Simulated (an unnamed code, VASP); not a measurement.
# Cross-check of Ge (amorphous Ge) between VASP and the unnamed code

One calculation is typed for both programs; each brings its own data sets. How far apart do they land? The cell is taken from a series of runs on this material, whose earlier steps may have relaxed, scaled, displaced or heated it; both programs get it as it stands.

Main program and level: unnamed code; plane waves, with VASP 6.6.1 beside it; r2SCAN.

### 1. The starting structure

The cell holds 61 atoms: 61 Ge. Cell: a = 11.722 Å, b = 11.722 Å, c = 11.722 Å, α = 90.0°, β = 90.0°, γ = 90.0°. As first built, before any earlier steps moved the atoms or strained the cell (in the runner's words): 61 atoms (61 Ge) placed at random at 4.57 g/cm^3, melted at 3500 K for 10 ps at fixed volume with the Tersoff potential (Tersoff, Phys. Rev. B 39, 5566 (1989)). Quenched from 3500 K to 100 K at 5 K/ps and fixed volume, held 5 ps, then minimised at fixed cell.

### 2. VASP: single point, r2SCAN

A single point takes one fixed geometry, so differences don't come from the geometry; what else differs is listed under the comparison.

Lines of VASP's logs that name or quote its potential files are left out.

INCAR

```
SYSTEM = Ge
PREC = Accurate
ENCUT = 550
EDIFF = 1E-06
NELM = 120
ISMEAR = -1
SIGMA = 0.025
LREAL = Auto
ALGO = Normal
METAGGA = R2SCAN
LASPH = .TRUE.
NBANDS = 495
LORBIT = 11
LWAVE = .FALSE.
LCHARG = .FALSE.
ISIF = 2
GGA_COMPAT = .FALSE.
EFERMI = MIDGAP
LMIXTAU = .TRUE.
```

POSCAR

```
Ge
1.0
   11.7217000000      0.0000000000      0.0000000000
    0.0000000000     11.7217000000      0.0000000000
    0.0000000000      0.0000000000     11.7217000000
Ge
61
Direct
    0.6244400000      0.1623900000      0.7592500000
    0.2217200000      0.3805300000      0.6726700000
    0.4035600000      0.5969400000      0.1519700000
    0.3623500000      0.7796800000      0.4440900000
    0.4316000000      0.7570700000      0.0195300000
    0.5046100000      0.6527700000      0.3418900000
    0.1863200000      0.5557800000      0.1689300000
    0.4208000000      0.8564900000      0.6463000000
    0.1114600000      0.6350400000      0.9819600000
    0.1520300000      0.1778300000      0.0315100000
    0.3073000000      0.9449400000      0.3222100000
    0.7733300000      0.8800300000      0.2142500000
    0.3664300000      0.5019600000      0.8059400000
    0.9832000000      0.2454800000      0.9166200000
    0.6517800000      0.1054400000      0.9755300000
    0.2839000000      0.1766500000      0.6178600000
    0.1234000000      0.0428900000      0.6698000000
    0.6739900000      0.4150800000      0.9576700000
    0.3358900000      0.2798000000      0.0938100000
    0.5592000000      0.1637100000      0.3142100000
    0.2588400000      0.4572500000      0.4682800000
    0.4744600000      0.4886800000      0.4752000000
    0.0068600000      0.3947100000      0.7576300000
    0.8175400000      0.9860900000      0.5147000000
    0.7954400000      0.2538700000      0.0374200000
    0.1834100000      0.6649200000      0.4639500000
    0.6643200000      0.3775200000      0.7467900000
    0.9892100000      0.8518300000      0.2180900000
    0.8609600000      0.2269500000      0.2493100000
    0.4860400000      0.1234000000      0.1137600000
    0.7491800000      0.7872800000      0.5744600000
    0.9602500000      0.0754200000      0.7990300000
    0.0887100000      0.7827300000      0.6201500000
    0.2097600000      0.9717000000      0.9770800000
    0.2852600000      0.6865500000      0.8785600000
    0.9036000000      0.8911000000      0.8816700000
    0.3714800000      0.9432600000      0.1123600000
    0.6243700000      0.7394400000      0.9290300000
    0.8167800000      0.3869700000      0.3949900000
    0.5859500000      0.7381800000      0.7129300000
    0.0735100000      0.1897700000      0.2322100000
    0.0274100000      0.9533900000      0.5083200000
    0.0465900000      0.6614600000      0.2978300000
    0.9421200000      0.5732200000      0.8623600000
    0.7492600000      0.0592000000      0.3247300000
    0.9095100000      0.7421200000      0.7245200000
    0.8105800000      0.1297300000      0.6630600000
    0.2442400000      0.8647100000      0.7682600000
    0.4526400000      0.4357700000      0.9996100000
    0.5328700000      0.5327800000      0.6770200000
    0.7741100000      0.5901700000      0.0109400000
    0.8489600000      0.5681600000      0.2663800000
    0.4661500000      0.0627000000      0.6404300000
    0.7138600000      0.7158300000      0.3542700000
    0.7261400000      0.9086100000      0.9994200000
    0.1028500000      0.9965700000      0.3200200000
    0.6114700000      0.3483600000      0.3961500000
    0.3983700000      0.1026200000      0.4400900000
    0.0541700000      0.8359700000      0.0189600000
    0.2147100000      0.3604000000      0.2625400000
    0.8404200000      0.3361800000      0.6201400000
```

KPOINTS

```
Automatic mesh
0
Gamma
1 1 1
0 0 0
```

PAW data sets: Ge_d (PBE family, release 64).

Run with:

```sh
export OMP_NUM_THREADS=3
mpirun -np 1 vasp_gam
```

Numbers of over 12 decimals in the logs are rounded to 6 here.

The program printed:

```text
[banner, memory and clock lines left out]
running    1 mpi-ranks, on    1 nodes
[...]
Offloading initialized ...    1 GPUs detected
[...]
|                                                                             |
|               ----> ADVICE to this user running VASP <----                  |
|                                                                             |
|     You enforced a specific xc type in the INCAR file but a different       |
|     [... a line on the potential file left out ...]
|     I HOPE YOU KNOW WHAT YOU ARE DOING!                                     |
|                                                                             |

 LDA part: xc-table for (None), standard interpolation
 POSCAR, INCAR and KPOINTS ok, starting setup
[...]
entering main loop
       N       E                     dE             d eps       ncg     rms          rms(c)
DAV:   1     0.184278001541E+05    0.18428E+05   -0.37244E+05  1046   0.557E+03
DAV:   2     0.393504076429E+04   -0.14493E+05   -0.13926E+05  1006   0.131E+03
DAV:   3     0.690629935875E+02   -0.38660E+04   -0.37353E+04   998   0.347E+02
DAV:   4    -0.811223529202E+03   -0.88029E+03   -0.80947E+03  1125   0.152E+02
[...]
DAV:  18    -0.829538291483E+03   -0.79436E-05   -0.66482E-05   940   0.409E-02    0.262E-03
DAV:  19    -0.829538293659E+03   -0.21751E-05   -0.25097E-05   860   0.250E-02    0.202E-03
DAV:  20    -0.829538293446E+03    0.21268E-06   -0.39843E-06   756   0.179E-02
   1 F= -.82953829E+03 E0= -.82953283E+03  d E =-.109303E-01
```

Parts of OUTCAR (step 2):

```text
  Total      -34.5673456    -20.8025953    -57.8929257      3.8030919     -5.5547826     -3.0218600
  in kB      -34.3878330    -20.6945648    -57.5922803      3.7833420     -5.5259359     -3.0061671
  external PRESSURE =     -37.5582260 kB  Pullay stress =       0.0000000 kB

 POSITION                                       TOTAL-FORCE (eV/Angst)
 -----------------------------------------------------------------------------------
      7.31950      1.90349      8.89970         0.006102      0.000390     -0.009893
      2.59894      4.46046      7.88484        -0.010636     -0.011429      0.023625
      4.73041      6.99715      1.78135         0.005030     -0.014584      0.019437
      4.24736      9.13918      5.20549         0.004680     -0.005663      0.006970
      5.05909      8.87415      0.22892        -0.000174      0.001687     -0.001214
      5.91489      7.65157      4.00753        -0.002742      0.003167     -0.002460
      2.18399      6.51469      1.98015         0.002368      0.011032     -0.003815
      4.93249     10.03952      7.57573        -0.005517     -0.007116      0.009442
      1.30650      7.44375     11.51024        -0.019039     -0.009026      0.008193
      1.78205      2.08447      0.36935         0.003518      0.014303     -0.026697
      3.60208     11.07630      3.77685         0.013949      0.002468     -0.015382
      9.06474     10.31545      2.51137        -0.016202      0.008002     -0.005093
      4.29518      5.88382      9.44699        -0.015754     -0.000714     -0.001961
     11.52478      2.87744     10.74434         0.004829      0.021641      0.006875
[...]
-----------------------------------------------------------------------------------
    total drift:                                0.005021     -0.005104      0.018282

  FREE ENERGIE OF THE ION-ELECTRON SYSTEM (eV)
  ---------------------------------------------------
  free  energy   TOTEN  =      -829.5382934458 eV

  energy  without entropy=     -829.5273631940  energy(sigma->0) =     -829.53282832

[... 3 further parts left out ...]
[key lines of the parts left out:]
E-fermi :   3.2687
```

The run ends at a pressure of -3.76 GPa, with forces up to 0.083 eV/Å.

(Continued in part 2 of 2.)

[Lines on the potential files, build, host, timing and source positions are cut from VASP's logs without a mark.]

[Logs are printed without paths, hosts, clocks, repeated set-up lines and the standing remarks that a program may print on its own settings, such as how far it seeks lower states.]

[Hosts, paths, dates, database ids (printed as entryN), source tags and the programs' standing remarks are cut or masked in the printed files.]

[VASP runs that did not converge can be left out without a line of their own.]
